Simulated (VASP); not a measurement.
# Ta2O5 (C2) in VASP: further runs

Runs on Ta2O5. Level: r2SCAN. Tasks: single point.

Everything below comes from runs of VASP 6.6.1. Logs are shortened: lines on timing, memory, paths and dates and some standing lists are left out, and cuts for length are marked.

**1. The cell of the first run**

The structure is monoclinic, space group C2 (No. 5). Conventional cell: a = 5.908 Å, b = 5.232 Å, c = 5.742 Å, α = 90.00°, β = 117.73°, γ = 90.00°. Around Ta (site symmetry 1) lie 5 O at 1.88 to 2.14 Å. O (site symmetry 1) has 2 Ta at 1.94 to 2.06 Å as nearest neighbours. Around O (site symmetry 1) lie 2 Ta at 1.88 to 1.97 Å. Around O (site symmetry 2) lie 4 Ta at 2.14 to 2.34 Å and 2 O at 2.27 Å.

The cell comes from a database or a generator and needn't be the stable form of this composition.

**2. Single point, r2SCAN (strain -0.0200 x Voigt [1, -1, 0, 0, 0, 0], atoms carried along)**

Contents of POSCAR:

```
Ta2O5
1.0
    2.9537803242     -2.6159427103      0.0080547645
    2.9537803242      2.6159427103      0.0080547645
   -2.6858013528      0.0000000000      5.0749196123
Ta O
2 5
Direct
    0.2283136835      0.1530344410      0.2937755656
    0.8469655590      0.7716863165      0.7062244344
    0.6330858335      0.2167974832      0.6478207565
    0.2364297572      0.1138242488      0.9596519125
    0.2768258988      0.7231741012      0.5000000000
    0.8861757512      0.7635702428      0.0403480875
    0.7832025168      0.3669141665      0.3521792435
```

Contents of INCAR.step1:

```
SYSTEM = Ta2O5
PREC = Accurate ; ENCUT = 520
ISMEAR = 0 ; SIGMA = 0.05
LREAL = .False. ; LASPH = .True.
NELM = 80 ; NBANDS = 35
GGA = PE ; ALGO = Normal
EDIFF = 1E-4 ; LWAVE = .True.
LCHARG = .False.
```

Contents of INCAR.step2:

```
SYSTEM = Ta2O5
PREC = Accurate ; ENCUT = 520
EDIFF = 1E-6 ; ISMEAR = 0
SIGMA = 0.05 ; LREAL = .False.
LASPH = .True. ; NELM = 80
ALGO = Normal ; ISIF = 2
LWAVE = .False. ; LCHARG = .True.
METAGGA = R2SCAN ; LMIXTAU = .True.
LELF = .True. ; LVHAR = .True.
NBANDS = 35 ; ISTART = 1
```

Contents of KPOINTS:

```
regular mesh
0
Gamma
  6 6 6
  0 0 0
```

Potentials or basis: VASP PAW PBE potentials, release 64 (Ta_pv, O).

Launch:

```bash
cat potpaw_PBE.64/Ta_pv/POTCAR potpaw_PBE.64/O/POTCAR > POTCAR
cp INCAR.step1 INCAR
mpirun -np 1 vasp_std > vasp.out
cp INCAR.step2 INCAR
mpirun -np 1 vasp_std > vasp.out
```

OUTCAR:

```text
SYSTEM = Ta2O5
   PREC = Accurate
   ENCUT = 520
   EDIFF = 1E-6
   ISMEAR = 0
   LREAL = .False.
   LASPH = .True.
   NELM = 80
   ISIF = 2
   METAGGA = R2SCAN
   ISTART = 1

 ion  position               nearest neighbor table
   1  0.228  0.153  0.294-   4 1.88   7 1.94   6 1.97   3 2.06   5 2.14   7 2.31   5 2.34   2 3.06
                             2 3.30   2 3.38   2 3.38
   2  0.847  0.772  0.706-   6 1.88   3 1.94   4 1.97   7 2.06   5 2.14   3 2.31   5 2.34   1 3.06
                             1 3.30   1 3.38   1 3.38
   3  0.633  0.217  0.648-   2 1.94   1 2.06   2 2.31
   4  0.236  0.114  0.960-   1 1.88   2 1.97
   5  0.277  0.723  0.500-   2 2.14   1 2.14   2 2.34   1 2.34
   6  0.886  0.764  0.040-   2 1.88   1 1.97
   7  0.783  0.367  0.352-   1 1.94   2 2.06   1 2.31

  LATTYP: Found a base centered monoclinic cell.
 ALAT       =     5.9075826132
 B/A-ratio  =     0.8856220494
 C/A-ratio  =     0.9719383606
 COS(beta)  =    -0.4653505138

  Lattice vectors:

 A1 = (   2.9537803242,  -2.6159427103,   0.0080547645)
 A2 = (   2.9537803242,   2.6159427103,   0.0080547645)
 A3 = (  -2.6858013528,   0.0000000000,   5.0749196123)

Analysis of symmetry for initial positions (statically):
=====================================================================
 Subroutine PRICEL returns:
 Original cell was already a primitive cell.

 Routine SETGRP: Setting up the symmetry group for a
 base centered monoclinic supercell.

 Subroutine GETGRP returns: Found  2 space group operations
 (whereof  2 operations were pure point group operations)
 out of a pool of  4 trial point group operations.

The static configuration has the point symmetry C_2 .

Analysis of symmetry for dynamics (positions and initial velocities):
=====================================================================
 Subroutine PRICEL returns:
 Original cell was already a primitive cell.

 Routine SETGRP: Setting up the symmetry group for a
 base centered monoclinic supercell.

 Subroutine GETGRP returns: Found  2 space group operations
 (whereof  2 operations were pure point group operations)
 out of a pool of  4 trial point group operations.

The dynamic configuration has the point symmetry C_2 .

 Subroutine INISYM returns: Found  2 space group operations
 (whereof  2 operations are pure point group operations),
 and found     1 'primitive' translations

----------------------------------------------------------------------------------------

                                     Primitive cell

  volume of cell :      78.5402

  direct lattice vectors                    reciprocal lattice vectors
     2.953780324 -2.615942710  0.008054765     0.169030665 -0.191135684  0.089456154
     2.953780324  2.615942710  0.008054765     0.169030665  0.191135684  0.089456154
    -2.685801353  0.000000000  5.074919612    -0.000536561  0.000000000  0.196763492

  length of vectors
     3.945635481  3.945635481  5.741806160     0.270382357  0.270382357  0.196764223

  position of ions in fractional coordinates (direct lattice)
     0.228313683  0.153034441  0.293775566
     0.846965559  0.771686317  0.706224434
     0.633085833  0.216797483  0.647820757
     0.236429757  0.113824249  0.959651913
     0.276825899  0.723174101  0.500000000
     0.886175751  0.763570243  0.040348087
     0.783202517  0.366914167  0.352179243

  ion indices of the primitive-cell ions
   primitive index   ion index
                 1           1
                 2           2
                 3           3
                 4           4
                 5           5
                 6           6
                 7           7

----------------------------------------------------------------------------------------

 KPOINTS: regular mesh

Automatic generation of k-mesh.
 Grid dimensions read from file:
 generate k-points for:    6    6    6

 Generating k-lattice:

  Cartesian coordinates                     Fractional coordinates (reciprocal lattice)
     0.028171777 -0.031855947  0.014909359     0.166666667 -0.000000000  0.000000000
     0.028171777  0.031855947  0.014909359    -0.000000000  0.166666667  0.000000000
    -0.000089427  0.000000000  0.032793915     0.000000000  0.000000000  0.166666667

  Length of vectors
     0.045063726  0.045063726  0.032794037

  Shift w.r.t. Gamma in fractional coordinates (k-lattice)
     0.000000000  0.000000000  0.000000000

 Subroutine IBZKPT returns following result:
 ===========================================

 Found     68 irreducible k-points:

 Following reciprocal coordinates:
            Coordinates               Weight
  0.000000  0.000000  0.000000      1.000000
  0.166667 -0.000000  0.000000      4.000000
  0.333333 -0.000000  0.000000      4.000000
  0.500000  0.000000 -0.000000      2.000000
  0.166667  0.166667  0.000000      2.000000
  0.333333  0.166667  0.000000      4.000000
[... 16 lines left out ...]
 -0.333333  0.166667  0.166667      4.000000
[... 34 lines left out ...]
   EFERMI =   0.00;   METHOD = LEGACY
   ISMEAR =     0;   SIGMA  =   0.05  broadening in eV -4-tet -1-fermi 0-gaus
   EFERMI_NEDOS =   21; number of points for ismear=-14 and -15
   IALGO  =     38    algorithm
   IMIX   =      4    mixing-type and parameters
     AMIX     =   0.40;   BMIX     =  1.00
     AMIX_MAG =   1.60;   BMIX_MAG =  1.00
  volume/ion in A,a.u.               =      11.22        75.72
  Fermi-wavevector in a.u.,A,eV,Ry     =   1.426851  2.696358 27.700155  2.035904
  Thomas-Fermi vector in A             =   2.547084
   LORBIT       =      0    0 simple, 1 ext, 2 COOP (PROOUT), +10 PAW based schemes
   METAGGA = R2SCAN    functional components
   LHFCALC =     F    Hartree Fock is set to
   AEXX    =    0.0000 exact exchange contribution
   IVDW    =     0    specifies the selected vdW correction
   LEPSILON=     F    determine dielectric tensor
   LRPA    =     F    only Hartree local field effects (RPA)
 non-spin polarized calculation
 Gauss-broadening in eV      SIGMA  =   0.05
  energy-cutoff  :      520.00
  volume of cell :       78.54
 maximum number of plane-waves:      2132
 NGX is ok and might be reduce to    30
   NGX = 15   NGY = 15   NGZ = 21

 number of electron      51.9999986 magnetization

 Free energy of the ion-electron system (eV)
  ---------------------------------------------------
  ext. energy  EPLUGINS =         0.00000000
  ---------------------------------------------------
  free energy    TOTEN  =      -145.64599356 eV

  energy without entropy =     -145.64599356  energy(sigma->0) =     -145.64599356

 E-fermi :   3.1950     XC(G=0): -12.1044

 val. band max:        2.9936064568   @ k =   0.0000   0.0000   0.0000
 cond. band min:       5.7273762843   @ k =   0.5000   0.0000  -0.0000
 fundamental gap:      2.7337698275
 Fermi energy:         3.1950303177

 k-point     1 :       0.0000    0.0000    0.0000
  band No.  band energies     occupation
      1     -33.3161      2.00000
      2     -33.0921      2.00000
      3     -32.9637      2.00000
      4     -32.9611      2.00000
      5     -32.9004      2.00000
      6     -32.7260      2.00000
[... 27 lines left out ...]
     34       9.6667      0.00000
     35      10.8439      0.00000

 k-point     2 :       0.1667   -0.0000    0.0000
  band No.  band energies     occupation
      1     -33.2990      2.00000
      2     -33.0970      2.00000
      3     -32.9750      2.00000
      4     -32.9704      2.00000
      5     -32.8972      2.00000
      6     -32.7473      2.00000
[... 27 lines left out ...]
     34       9.8526      0.00000
     35      10.6005      0.00000

 k-point     3 :       0.3333   -0.0000    0.0000
  band No.  band energies     occupation
      1     -33.2621      2.00000
      2     -33.1004      2.00000
      3     -33.0008      2.00000
      4     -32.9962      2.00000
      5     -32.8845      2.00000
      6     -32.7940      2.00000
[... 27 lines left out ...]
     34      10.0314      0.00000
     35      10.5959      0.00000
[... 723 lines left out ...]
 k-point    23 :      -0.3333    0.1667    0.1667
  band No.  band energies     occupation
      1     -33.2952      2.00000
      2     -33.1011      2.00000
      3     -33.0323      2.00000
      4     -32.9643      2.00000
      5     -32.9331      2.00000
      6     -32.7318      2.00000
[... 27 lines left out ...]
     34      10.1939      0.00000
     35      10.4943      0.00000

 k-point    24 :      -0.1667    0.1667    0.1667
  band No.  band energies     occupation
      1     -33.2869      2.00000
      2     -33.0931      2.00000
      3     -33.0062      2.00000
      4     -32.9706      2.00000
      5     -32.9057      2.00000
      6     -32.7492      2.00000
[... 27 lines left out ...]
     34      10.1542      0.00000
     35      10.6446      0.00000

 [... further k-points ...]
[... 5 lines left out ...]
  --------------------------------------------------------------------------------------
  -------------------------------------------------------------------------------------
  Total        4.1874066     -2.1461959      2.2700802      0.0000000      0.0000000      0.3000660
  in kB       85.4208364    -43.7812395     46.3084123      0.0000000      0.0000000      6.1211841
  external PRESSURE =      29.3160031 kB  Pullay stress =       0.0000000 kB

 VOLUME and BASIS-vectors are now :
 -----------------------------------------------------------------------------
  energy-cutoff  :      520.00
  volume of cell :       78.54
      direct lattice vectors                 reciprocal lattice vectors
     2.953780324 -2.615942710  0.008054765     0.169030665 -0.191135684  0.089456154
     2.953780324  2.615942710  0.008054765     0.169030665  0.191135684  0.089456154
    -2.685801353  0.000000000  5.074919612    -0.000536561  0.000000000  0.196763492

 POSITION                                       TOTAL-FORCE (eV/Angst)
 -----------------------------------------------------------------------------------
      0.33740     -0.19693      1.49396         0.042994      0.129934      0.618816
      2.88436     -0.19693      3.59707        -0.042994      0.129934     -0.618816
      0.77045     -1.08899      3.29448         0.219211     -0.033805      0.298989
     -1.54286     -0.32073      4.87298         0.909589      0.026897     -0.296166
      1.61088      1.16762      2.54551         0.000000     -0.246051      0.000000
      4.76462     -0.32073      0.21805        -0.909589      0.026897      0.296166
      2.45131     -1.08899      1.79655        -0.219211     -0.033805     -0.298989
 -----------------------------------------------------------------------------------
    total drift:                               -0.000000     -0.001743      0.000000

  FREE ENERGIE OF THE ION-ELECTRON SYSTEM (eV)
  ---------------------------------------------------
  free  energy   TOTEN  =      -145.6459935620 eV

  energy  without entropy=     -145.6459935620  energy(sigma->0) =     -145.64599356
```

Run time: 7 min. Hardware: 1 thread of AMD EPYC 9R45 (Zen 5), shared host; peak memory 0.27 GiB.

What came out:

```
Free energy            : -145.6460 eV
Pressure               : 2.9 GPa
Largest force          : 0.957 eV/Å
Band gap on the k mesh : 2.73 eV, indirect (least direct gap 3.30 eV)
```

Forces on the atoms (eV/Å):
```
Ta   0.043  0.130  0.619
Ta  -0.043  0.130 -0.619
O    0.219 -0.034  0.299
O    0.910  0.027 -0.296
O    0.000 -0.246  0.000
O   -0.910  0.027  0.296
O   -0.219 -0.034 -0.299
```

Stress tensor (GPa, compression positive):
```
 8.54  0.00  0.61
 0.00 -4.38  0.00
 0.61  0.00  4.63
```

Levels at points of the mesh, in eV from the valence-band top:
```tsv
k point	band 24	band 25	band 26	band 27	band 28	band 29
(0.00, 0.00, 0.00)	-1.77	-1.14	0.00	3.72	4.10	4.50
(0.50, 0.00, 0.00)	-1.06	-0.85	-0.73	2.73	4.03	4.49
(0.50, 0.50, 0.00)	-1.15	-0.61	-0.25	3.05	3.28	4.35
(0.00, 0.00, 0.50)	-1.36	-0.87	-0.85	4.36	4.36	4.39
(0.50, 0.00, 0.50)	-1.50	-1.09	-0.59	3.57	4.12	4.50
(0.50, 0.50, 0.50)	-1.09	-0.54	-0.43	3.20	3.59	3.78
```

Caveat: the PAW data sets were made with another functional, which shifts forces and pressure a little; spin-orbit coupling is left out, which moves the levels of the heavy elements. A k mesh can miss the band edges.

**3. Single point, r2SCAN (strain +0.0150 x Voigt [1, -1, 0, 0, 0, 0], atoms carried along)**

POSCAR: that of step 2 with these lines changed.

```diff
@@ -2,5 +2,5 @@
 1.0
-    2.9537803242     -2.6159427103      0.0080547645
-    2.9537803242      2.6159427103      0.0080547645
-   -2.6858013528      0.0000000000      5.0749196123
+    3.0592724786     -2.5261799703      0.0080547645
+    3.0592724786      2.5261799703      0.0080547645
+   -2.7817228297      0.0000000000      5.0749196123
 Ta O
```

Contents of INCAR.step1:

```
PREC = Accurate
ENCUT = 520
ISMEAR = 0
SIGMA = 0.05
LREAL = False
LASPH = True
NELM = 80
NBANDS = 35
GGA = PE
ALGO = Normal
EDIFF = 1E-4
LWAVE = True
LCHARG = False
```

Contents of INCAR.step2:

```
PREC = Accurate
ENCUT = 520
EDIFF = 1E-6
ISMEAR = 0
SIGMA = 0.05
LREAL = False
LASPH = True
NELM = 80
ALGO = Normal
ISIF = 2
LWAVE = False
LCHARG = True
METAGGA = R2SCAN
LMIXTAU = True
LELF = True
LVHAR = True
NBANDS = 35
ISTART = 1
```

Contents of KPOINTS:

```
regular mesh
0
Gamma
  6 6 6
```

Potentials or basis: VASP PAW PBE potentials, release 64 (Ta_pv, O).

Launch:

```bash
cat potpaw_PBE.64/Ta_pv/POTCAR potpaw_PBE.64/O/POTCAR > POTCAR
cp INCAR.step1 INCAR
mpirun -np 1 vasp_std > vasp.out
cp INCAR.step2 INCAR
mpirun -np 1 vasp_std > vasp.out
```

Run time: 6.3 min. Hardware: 1 thread of AMD EPYC 9R45 (Zen 5), shared host; peak memory 0.28 GiB.

Results (log left out):

```yaml
Free_energy: -145.6790 eV
Pressure: 1.6 GPa
Largest_force: 0.378 eV/Å
Band_gap_on_the_k_mesh: 2.82 eV, indirect (least direct gap 3.30 eV)
```

Forces in eV/Å, atoms in the order of the input:
```
Ta   0.016 -0.284 -0.249
Ta  -0.016 -0.284  0.249
O   -0.045  0.216 -0.138
O   -0.316 -0.052  0.034
O    0.000  0.242  0.000
O    0.316 -0.052 -0.034
O    0.045  0.216  0.138
```

Stress tensor (GPa, compression positive):
```
-2.94  0.00 -0.20
 0.00  5.99  0.00
-0.20  0.00  1.69
```

Levels at points of the mesh, in eV from the valence-band top:
| k point | band 24 | band 25 | band 26 | band 27 | band 28 | band 29 |
| --- | --- | --- | --- | --- | --- | --- |
| (0.00, 0.00, 0.00) | -1.35 | -1.06 | -0.09 | 4.00 | 4.28 | 4.60 |
| (0.50, 0.00, 0.00) | -1.01 | -0.79 | -0.57 | 2.82 | 4.24 | 4.55 |
| (0.50, 0.50, 0.00) | -1.07 | -0.39 | -0.15 | 3.42 | 3.44 | 4.25 |
| (0.00, 0.00, 0.50) | -1.11 | -0.88 | -0.77 | 4.40 | 4.52 | 4.63 |
| (0.50, 0.00, 0.50) | -1.28 | -1.12 | -0.59 | 3.67 | 4.10 | 4.61 |
| (0.50, 0.50, 0.50) | -1.03 | -0.70 | 0.00 | 3.30 | 3.77 | 4.05 |

Caveat: the PAW data sets were made with another functional, which shifts forces and pressure a little; spin-orbit coupling is left out, which moves the levels of the heavy elements.

**4. Single point, r2SCAN (strain -0.0100 x Voigt [1, -1, 0, 0, 0, 0], atoms carried along)**

POSCAR: that of step 3 with these lines changed.

```diff
@@ -2,5 +2,5 @@
 1.0
-    3.0592724786     -2.5261799703      0.0080547645
-    3.0592724786      2.5261799703      0.0080547645
-   -2.7817228297      0.0000000000      5.0749196123
+    2.9839209397     -2.5902962132      0.0080547645
+    2.9839209397      2.5902962132      0.0080547645
+   -2.7132074890      0.0000000000      5.0749196123
 Ta O
```

Contents of INCAR.step1:

```
PREC = Accurate ; ENCUT = 520
ISMEAR = 0 ; SIGMA = 0.05
LREAL = F ; LASPH = T
NELM = 60 ; NBANDS = 35
GGA = PE ; ALGO = Normal
EDIFF = 1E-4 ; LWAVE = T
LCHARG = F
```

Contents of INCAR.step2:

```
PREC = Accurate ; ENCUT = 520
EDIFF = 1E-6 ; ISMEAR = 0
SIGMA = 0.05 ; LREAL = F
LASPH = T ; NELM = 60
ALGO = Normal ; ISIF = 2
LWAVE = F ; LCHARG = F
METAGGA = R2SCAN ; LMIXTAU = T
NBANDS = 35 ; ISTART = 1
```

Contents of KPOINTS:

```
Automatic mesh
0
Gamma
  6 6 6
```

Launch:

```bash
cat potpaw_PBE.64/Ta_pv/POTCAR potpaw_PBE.64/O/POTCAR > POTCAR
cp INCAR.step1 INCAR
mpirun -np 1 vasp_std > vasp.out
cp INCAR.step2 INCAR
mpirun -np 1 vasp_std > vasp.out
```

It took 6.6 min on 1 thread of AMD EPYC 9R45 (Zen 5), shared host; peak memory 0.27 GiB.

Results (log left out):

```
Free energy            : -145.6941 eV
Pressure               : 2.4 GPa
Largest force          : 0.579 eV/Å
Band gap on the k mesh : 2.79 eV, indirect (least direct gap 3.37 eV)
```

Forces on the atoms (eV/Å):
```
Ta   0.020  0.024  0.369
Ta  -0.020  0.024 -0.369
O    0.137  0.021  0.165
O    0.540  0.006 -0.208
O    0.000 -0.102  0.000
O   -0.540  0.006  0.208
O   -0.137  0.021 -0.165
```

Stress tensor (GPa, compression positive):
```
 5.04  0.00  0.35
 0.00 -1.52  0.00
 0.35  0.00  3.64
```

Levels at points of the mesh, in eV from the valence-band top:
```csv
k point,band 22,band 23,band 24,band 25,band 26,band 27,band 28,band 29,band 30,band 31
"(0.00, 0.00, 0.00)",-2.13,-1.81,-1.63,-1.09,0.00,3.84,4.18,4.56,4.88,5.38
"(0.50, 0.00, 0.00)",-2.11,-1.66,-1.00,-0.81,-0.68,2.79,4.12,4.54,5.09,5.85
"(0.50, 0.50, 0.00)",-2.04,-1.51,-1.10,-0.46,-0.25,3.19,3.36,4.35,5.17,5.56
"(0.00, 0.00, 0.50)",-2.04,-2.03,-1.23,-0.90,-0.80,4.41,4.44,4.48,5.06,5.56
"(0.50, 0.00, 0.50)",-1.88,-1.72,-1.40,-1.08,-0.57,3.64,4.15,4.56,5.13,5.51
"(0.50, 0.50, 0.50)",-1.98,-1.87,-1.04,-0.56,-0.28,3.26,3.67,3.89,4.71,5.59
```

Caveat: the PAW data sets were made with another functional, which shifts forces and pressure a little; spin-orbit coupling is left out, which moves the levels of the heavy elements. A k mesh can miss the band edges.

**5. Overview**

```tsv
cell	gap on the mesh (eV)	pressure (GPa)	largest force (eV/Å)
strain -0.0200 x Voigt [1, -1, 0, 0, 0, 0], atoms carried along	2.73	2.9	0.96
strain +0.0150 x Voigt [1, -1, 0, 0, 0, 0], atoms carried along	2.82	1.6	0.38
strain -0.0100 x Voigt [1, -1, 0, 0, 0, 0], atoms carried along	2.79	2.4	0.58
```

Alike in all rows: task single point; level r2SCAN; potentials or basis VASP PAW PBE potentials, release 64 (Ta_pv, O); no spin polarisation; k mesh 6 × 6 × 6; cutoff (eV) 520; smearing gaussian 0.05 eV.

Caveats: the PAW data sets were made with another functional, which shifts forces and pressure a little; spin-orbit coupling is left out, which moves the levels of the heavy elements.

Absolute energies hang on the potentials; compare differences alone.
